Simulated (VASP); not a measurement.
# Y2In (P6_3/mmc) in VASP: further runs

Runs on Y2In. Level: r2SCAN. Tasks: single point.

Everything below comes from runs of VASP 6.6.1. Logs are shortened: lines on timing, memory, paths and dates and some standing lists are left out, and cuts for length are marked.

**1. The cell of the first run**

It takes space group P6_3/mmc (No. 194, hexagonal). Conventional cell: a = 5.459 Å, b = 5.459 Å, c = 6.880 Å, α = 90.00°, β = 90.00°, γ = 120.00°. Y (site symmetry -6m2) has 5 In at 3.15 to 3.44 Å and 6 Y at 3.59 Å within 4.1 Å. Within 4.5 Å of Y (site symmetry -3m) lie 8 Y at 3.44 to 3.59 Å and 6 In at 3.59 Å. Within 4.1 Å of In (site symmetry -6m2) lie 11 Y at 3.15 to 3.59 Å.

**2. Single point, r2SCAN**

POSCAR

```
Y2In
1.0
    5.4585249370      0.0000000000      0.0000000000
   -2.7292624685      4.7272212626      0.0000000000
    0.0000000000      0.0000000000      6.8799259100
Y In
4 2
Direct
    0.3333333333      0.6666666667      0.7500000000
    0.6666666667      0.3333333333      0.2500000000
    0.0000000000      0.0000000000      0.0000000000
    0.0000000000      0.0000000000      0.5000000000
    0.3333333333      0.6666666667      0.2500000000
    0.6666666667      0.3333333333      0.7500000000
```

INCAR.step1

```
  ALGO = Normal
  EDIFF = 1E-4
  ENCUT = 520
  GGA = PE
  ISMEAR = -1
  LASPH = T
  LCHARG = F
  LREAL = F
  LWAVE = T
  NBANDS = 44
  NELM = 80
  PREC = Accurate
  SIGMA = 0.1
```

INCAR.step2

```
  ALGO = Normal
  EDIFF = 1E-6
  ENCUT = 520
  ISIF = 2
  ISMEAR = -1
  ISTART = 1
  LASPH = T
  LCHARG = T
  LELF = T
  LMIXTAU = T
  LREAL = F
  LVHAR = T
  LWAVE = F
  METAGGA = R2SCAN
  NBANDS = 44
  NELM = 80
  PREC = Accurate
  SIGMA = 0.1
```

KPOINTS

```
k-points
0
Gamma
  7 7 5
```

Potentials or basis: VASP PAW PBE potentials, release 64 (Y_sv, In_d).

The run is started by

```
cat potpaw_PBE.64/Y_sv/POTCAR potpaw_PBE.64/In_d/POTCAR > POTCAR
cp INCAR.step1 INCAR
mpirun -np 1 vasp_std > vasp.out
cp INCAR.step2 INCAR
mpirun -np 1 vasp_std > vasp.out
```

OUTCAR:

```text
EDIFF = 1E-6
   ENCUT = 520
   ISIF = 2
   ISMEAR = -1
   ISTART = 1
   LASPH = T
   LREAL = F
   METAGGA = R2SCAN
   NELM = 80
   PREC = Accurate

 ion  position               nearest neighbor table
   1  0.333  0.667  0.750-   6 3.15   6 3.15   6 3.15   5 3.44   5 3.44   3 3.59   4 3.59   4 3.59
                             3 3.59   4 3.59   3 3.59
   2  0.667  0.333  0.250-   5 3.15   5 3.15   5 3.15   6 3.44   6 3.44   3 3.59   4 3.59   3 3.59
                             4 3.59   3 3.59   4 3.59
   3  0.000  0.000  0.000-   4 3.44   4 3.44   1 3.59   5 3.59   6 3.59   2 3.59   1 3.59   5 3.59
                             2 3.59   6 3.59   2 3.59   6 3.59   1 3.59   5 3.59
   4  0.000  0.000  0.500-   3 3.44   3 3.44   1 3.59   5 3.59   6 3.59   2 3.59   1 3.59   5 3.59
                             2 3.59   6 3.59   2 3.59   6 3.59   1 3.59   5 3.59
   5  0.333  0.667  0.250-   2 3.15   2 3.15   2 3.15   1 3.44   1 3.44   3 3.59   4 3.59   4 3.59
                             3 3.59   4 3.59   3 3.59
   6  0.667  0.333  0.750-   1 3.15   1 3.15   1 3.15   2 3.44   2 3.44   3 3.59   4 3.59   3 3.59
                             4 3.59   3 3.59   4 3.59

  LATTYP: Found a hexagonal cell.
 ALAT       =     5.4585249370
 C/A-ratio  =     1.2604001977

  Lattice vectors:

 A1 = (   5.4585249370,   0.0000000000,   0.0000000000)
 A2 = (  -2.7292624685,   4.7272212626,   0.0000000000)
 A3 = (   0.0000000000,   0.0000000000,   6.8799259100)

Analysis of symmetry for initial positions (statically):
=====================================================================
 Subroutine PRICEL returns:
 Original cell was already a primitive cell.

 Routine SETGRP: Setting up the symmetry group for a
 hexagonal supercell.

 Subroutine GETGRP returns: Found 24 space group operations
 (whereof 12 operations were pure point group operations)
 out of a pool of 24 trial point group operations.

The static configuration has the point symmetry D_3d.
 The point group associated with its full space group is D_6h.

Analysis of symmetry for dynamics (positions and initial velocities):
=====================================================================
 Subroutine PRICEL returns:
 Original cell was already a primitive cell.

 Routine SETGRP: Setting up the symmetry group for a
 hexagonal supercell.

 Subroutine GETGRP returns: Found 24 space group operations
 (whereof 12 operations were pure point group operations)
 out of a pool of 24 trial point group operations.

The dynamic configuration has the point symmetry D_3d.
 The point group associated with its full space group is D_6h.

 Subroutine INISYM returns: Found 24 space group operations
 (whereof 12 operations are pure point group operations),
 and found     1 'primitive' translations

----------------------------------------------------------------------------------------

                                     Primitive cell

  volume of cell :     177.5272

  direct lattice vectors                    reciprocal lattice vectors
     5.458524937  0.000000000  0.000000000     0.183199676  0.105770382  0.000000000
    -2.729262468  4.727221263  0.000000000     0.000000000  0.211540765  0.000000000
     0.000000000  0.000000000  6.879925910     0.000000000  0.000000000  0.145350402

  length of vectors
     5.458524937  5.458524937  6.879925910     0.211540765  0.211540765  0.145350402

  position of ions in fractional coordinates (direct lattice)
     0.333333333  0.666666667  0.750000000
     0.666666667  0.333333333  0.250000000
     0.000000000  0.000000000  0.000000000
     0.000000000  0.000000000  0.500000000
     0.333333333  0.666666667  0.250000000
     0.666666667  0.333333333  0.750000000

  ion indices of the primitive-cell ions
   primitive index   ion index
                 1           1
                 2           2
                 3           3
                 4           4
                 5           5
                 6           6

----------------------------------------------------------------------------------------

 KPOINTS: k-points

Automatic generation of k-mesh.
 Grid dimensions read from file:
 generate k-points for:    7    7    5

 Generating k-lattice:

  Cartesian coordinates                     Fractional coordinates (reciprocal lattice)
     0.026171382  0.015110055  0.000000000     0.142857143 -0.000000000  0.000000000
     0.000000000  0.030220109  0.000000000     0.000000000  0.142857143  0.000000000
     0.000000000  0.000000000  0.029070080     0.000000000  0.000000000  0.200000000

  Length of vectors
     0.030220109  0.030220109  0.029070080

  Shift w.r.t. Gamma in fractional coordinates (k-lattice)
     0.000000000  0.000000000  0.000000000

 Subroutine IBZKPT returns following result:
 ===========================================

 Found     24 irreducible k-points:

 Following reciprocal coordinates:
            Coordinates               Weight
  0.000000  0.000000  0.000000      1.000000
  0.142857 -0.000000  0.000000      6.000000
  0.285714 -0.000000  0.000000      6.000000
  0.428571 -0.000000  0.000000      6.000000
  0.142857  0.142857  0.000000      6.000000
  0.285714  0.142857  0.000000     12.000000
[... 16 lines left out ...]
  0.428571  0.142857  0.400000     12.000000
  0.285714  0.285714  0.400000     12.000000
   k-points           NKPTS =     24   k-points in BZ     NKDIM =     24   number of bands    NBANDS=     44
   number of dos      NEDOS =    301   number of ions     NIONS =      6
   total plane-waves  NPLWV =  95256
   dimension x,y,z NGX =    42 NGY =   42 NGZ =   54
   dimension x,y,z NGXF=    84 NGYF=   84 NGZF=  108
   ions per type =               4   2
   NGX,Y,Z   is equivalent  to a cutoff of  12.79, 12.79, 13.05 a.u.
   NGXF,Y,Z  is equivalent  to a cutoff of  25.58, 25.58, 26.10 a.u.
 SYSTEM =  unknown system
   PREC   = accura    normal or accurate (medium, high low for compatibility)
   ISTART =      1    job   : 0-new  1-cont  2-samecut
   ICHARG =      0    charge: 1-file 2-atom 10-const
   ISPIN  =      1    spin polarized calculation?
   LNONCOLLINEAR =      F non collinear calculations
   LSORBIT =      F    spin-orbit coupling
   LASPH  =      T    aspherical Exc in radial PAW
   ENCUT  =  520.0 eV  38.22 Ry    6.18 a.u.  10.15 10.15 12.79*2*pi/ulx,y,z
   NELM   =     80;   NELMIN=  2; NELMDL=  0     # of ELM steps
   EDIFF  = 0.1E-05   stopping-criterion for ELM
   LREAL  =      F    real-space projection
   EDIFFG = 0.1E-04   stopping-criterion for IOM
   NSW    =      0    number of steps for IOM
   IBRION =     -1    ionic relax: 0-MD 1-quasi-New 2-CG
   NFREE  =      0    steps in history (QN), initial steepest desc. (CG)
   ISIF   =      2    stress and relaxation
   ISYM   =      2    0-nonsym 1-usesym 2-fastsym
   POTIM  = 0.5000    time-step for ionic-motion
   TEBEG  =    0.0;   TEEND  =   0.0 temperature during run
   PSTRESS=    0.0 pullay stress
   NELECT =      70.0000    total number of electrons
   NUPDOWN=      -1.0000    fix difference up-down
   EMIN   =  10.00;   EMAX   =-10.00  energy-range for DOS
   EFERMI =   0.00;   METHOD = LEGACY
   ISMEAR =    -1;   SIGMA  =   0.10  broadening in eV -4-tet -1-fermi 0-gaus
   EFERMI_NEDOS =   21; number of points for ismear=-14 and -15
   IALGO  =     38    algorithm
   IMIX   =      4    mixing-type and parameters
     AMIX     =   0.40;   BMIX     =  1.00
     AMIX_MAG =   1.60;   BMIX_MAG =  1.00
  volume/ion in A,a.u.               =      29.59       199.67
  Fermi-wavevector in a.u.,A,eV,Ry     =   1.200473  2.268566 19.607848  1.441136
  Thomas-Fermi vector in A             =   2.336308
   LORBIT       =      0    0 simple, 1 ext, 2 COOP (PROOUT), +10 PAW based schemes
   METAGGA = R2SCAN    functional components
   LHFCALC =     F    Hartree Fock is set to
   AEXX    =    0.0000 exact exchange contribution
   IVDW    =     0    specifies the selected vdW correction
   LEPSILON=     F    determine dielectric tensor
   LRPA    =     F    only Hartree local field effects (RPA)
 non-spin polarized calculation
  energy-cutoff  :      520.00
  volume of cell :      177.53
 maximum number of plane-waves:      4802
 NGX is ok and might be reduce to    42
   NGX = 21   NGY = 21   NGZ = 25

 number of electron      70.0000006 magnetization

 Free energy of the ion-electron system (eV)
  ---------------------------------------------------
  ext. energy  EPLUGINS =         0.00000000
  ---------------------------------------------------
  free energy    TOTEN  =      -129.36175132 eV

  energy without entropy =     -129.14163049  energy(sigma->0) =     -129.25169091

 E-fermi :   4.6480     XC(G=0): -10.5009

 val. band max:        4.6386592349   @ k =   0.0000   0.0000   0.0000
 cond. band min:       4.6480260207   @ k =   0.1429  -0.0000   0.2000
 fundamental gap:      0.0093667858
 Fermi energy:         4.6479683153

 k-point     1 :       0.0000    0.0000    0.0000
  band No.  band energies     occupation
      1     -40.0095      2.00000
      2     -39.9843      2.00000
      3     -39.9388      2.00000
      4     -39.9243      2.00000
      5     -19.4723      2.00000
      6     -19.4634      2.00000
[... 36 lines left out ...]
     43       7.3960      0.00000
     44       8.1483      0.00000

 k-point     2 :       0.1429   -0.0000    0.0000
  band No.  band energies     occupation
      1     -40.0067      2.00000
      2     -39.9844      2.00000
      3     -39.9415      2.00000
      4     -39.9243      2.00000
      5     -19.4994      2.00000
      6     -19.4722      2.00000
[... 36 lines left out ...]
     43       7.2509      0.00000
     44       7.7964      0.00000

 k-point     3 :       0.2857   -0.0000    0.0000
  band No.  band energies     occupation
      1     -39.9994      2.00000
      2     -39.9846      2.00000
      3     -39.9486      2.00000
      4     -39.9243      2.00000
      5     -19.5410      2.00000
      6     -19.4895      2.00000
[... 36 lines left out ...]
     43       7.3415      0.00000
     44       7.3627      0.00000

 k-point     4 :       0.4286   -0.0000    0.0000
  band No.  band energies     occupation
      1     -39.9911      2.00000
      2     -39.9851      2.00000
      3     -39.9563      2.00000
      4     -39.9243      2.00000
      5     -19.5655      2.00000
      6     -19.5018      2.00000
[... 882 lines left out ...]
     43       6.8930      0.00000
     44       7.2434      0.00000

 k-point    23 :       0.4286    0.1429    0.4000
  band No.  band energies     occupation
      1     -39.9864      2.00000
      2     -39.9858      2.00000
      3     -39.9477      2.00000
      4     -39.9368      2.00000
      5     -19.4794      2.00000
      6     -19.4721      2.00000
[... 36 lines left out ...]
     43       7.0897      0.00000
     44       7.1320      0.00000

 k-point    24 :       0.2857    0.2857    0.4000
  band No.  band energies     occupation
      1     -39.9859      2.00000
      2     -39.9853      2.00000
      3     -39.9484      2.00000
      4     -39.9371      2.00000
      5     -19.4885      2.00000
      6     -19.4804      2.00000
[... 36 lines left out ...]
     43       7.1416      0.00000
     44       7.4332      0.00000

------------------------ aborting loop because EDIFF is reached ----------------------------------------

  FORCE on cell =-STRESS in cart. coord.  units (eV):
  Direction    XX          YY          ZZ          XY          YZ          ZX
  --------------------------------------------------------------------------------------
  -------------------------------------------------------------------------------------
  Total       -2.3632250     -2.3632250     -2.0346456      0.0000000      0.0000000      0.0000000
  in kB      -21.3280260    -21.3280260    -18.3626082      0.0000000      0.0000000      0.0000000
  external PRESSURE =     -20.3395534 kB  Pullay stress =       0.0000000 kB

 VOLUME and BASIS-vectors are now :
 -----------------------------------------------------------------------------
  energy-cutoff  :      520.00
  volume of cell :      177.53
      direct lattice vectors                 reciprocal lattice vectors
     5.458524937  0.000000000  0.000000000     0.183199676  0.105770382  0.000000000
    -2.729262468  4.727221263  0.000000000     0.000000000  0.211540765  0.000000000
     0.000000000  0.000000000  6.879925910     0.000000000  0.000000000  0.145350402

 POSITION                                       TOTAL-FORCE (eV/Angst)
 -----------------------------------------------------------------------------------
     -0.00000      3.15148      5.15994         0.000000     -0.000000      0.000000
      2.72926      1.57574      1.71998        -0.000000     -0.000000      0.000000
      0.00000      0.00000      0.00000         0.000000     -0.000000      0.000000
      0.00000      0.00000      3.43996         0.000000     -0.000000      0.000000
     -0.00000      3.15148      1.71998         0.000000     -0.000000     -0.000000
      2.72926      1.57574      5.15994        -0.000000      0.000000      0.000000
 -----------------------------------------------------------------------------------
    total drift:                               -0.000000      0.000000     -0.000000

  FREE ENERGIE OF THE ION-ELECTRON SYSTEM (eV)
  ---------------------------------------------------
  free  energy   TOTEN  =      -129.3617513240 eV

  energy  without entropy=     -129.1416304916  energy(sigma->0) =     -129.25169091
```

It took 12 min on 1 thread of AMD EPYC 9R14 (Zen 4), shared host; peak memory 0.41 GiB.

What came out:

* Free energy: -129.3618 eV
* Pressure: -2.0 GPa
* Band gap on the k mesh: zero (bands 35 and 36 overlap by 0.58 eV)

Stress tensor (GPa, compression positive):
```
-2.13  0.00  0.00
 0.00 -2.13  0.00
 0.00  0.00 -1.84
```

Caveat: the PAW data sets were made with another functional, which shifts forces and pressure a little; spin-orbit coupling is left out, which moves the levels of the heavy elements.

**3. Single point, r2SCAN**

This run uses another cell than the first one, of 30.16 Å³/atom.

Changes to POSCAR since step 2:

```diff
@@ -2,5 +2,5 @@
 1.0
-    5.4585249370      0.0000000000      0.0000000000
-   -2.7292624685      4.7272212626      0.0000000000
-    0.0000000000      0.0000000000      6.8799259100
+    5.4932935530      0.0000000029      0.0000000000
+   -2.7466467790      4.7573317659      0.0000000000
+    0.0000000000      0.0000000000      6.9237482700
 Y In
```

INCAR.step1

```
SYSTEM = Y2In
  PREC = Accurate
  ENCUT = 520
  ISMEAR = -1
  SIGMA = 0.1
  LREAL = .FALSE.
  LASPH = .TRUE.
  NELM = 60
  NBANDS = 44
  GGA = PE
  ALGO = Normal
  EDIFF = 1E-4
  LWAVE = .TRUE.
  LCHARG = .FALSE.
```

INCAR.step2

```
SYSTEM = Y2In
  PREC = Accurate
  ENCUT = 520
  EDIFF = 1E-6
  ISMEAR = -1
  SIGMA = 0.1
  LREAL = .FALSE.
  LASPH = .TRUE.
  NELM = 60
  ALGO = Normal
  ISIF = 2
  LWAVE = .FALSE.
  LCHARG = .FALSE.
  METAGGA = R2SCAN
  LMIXTAU = .TRUE.
  NBANDS = 44
  ISTART = 1
```

KPOINTS

```
regular mesh
0
G
  7 7 5
  0 0 0
```

Potentials or basis: VASP PAW PBE potentials, release 64 (Y_sv, In_d).

The run is started by

```
cat potpaw_PBE.64/Y_sv/POTCAR potpaw_PBE.64/In_d/POTCAR > POTCAR
cp INCAR.step1 INCAR
mpirun -np 1 vasp_std > vasp.out
cp INCAR.step2 INCAR
mpirun -np 1 vasp_std > vasp.out
```

It took 12 min on 1 thread of AMD EPYC 9R14 (Zen 4), shared host; peak memory 0.4 GiB.

It converged, with:

```yaml
Free_energy: -129.3084 eV
Pressure: -2.9 GPa
Band_gap_on_the_k_mesh: zero (bands 35 and 36 overlap by 0.56 eV)
```

Stress tensor (GPa, compression positive):
```
-3.06  0.00  0.00
 0.00 -3.06  0.00
 0.00  0.00 -2.64
```

Levels at points of the mesh, in eV from the Fermi level:
| k point | band 33 | band 34 | band 35 | band 36 | band 37 | band 38 |
| --- | --- | --- | --- | --- | --- | --- |
| (0.00, 0.00, 0.00) | -0.82 | -0.82 | -0.24 | -0.24 | -0.01 | -0.01 |

Caveat: the PAW data sets were made with another functional, which shifts forces and pressure a little; spin-orbit coupling is left out, which moves the levels of the heavy elements.
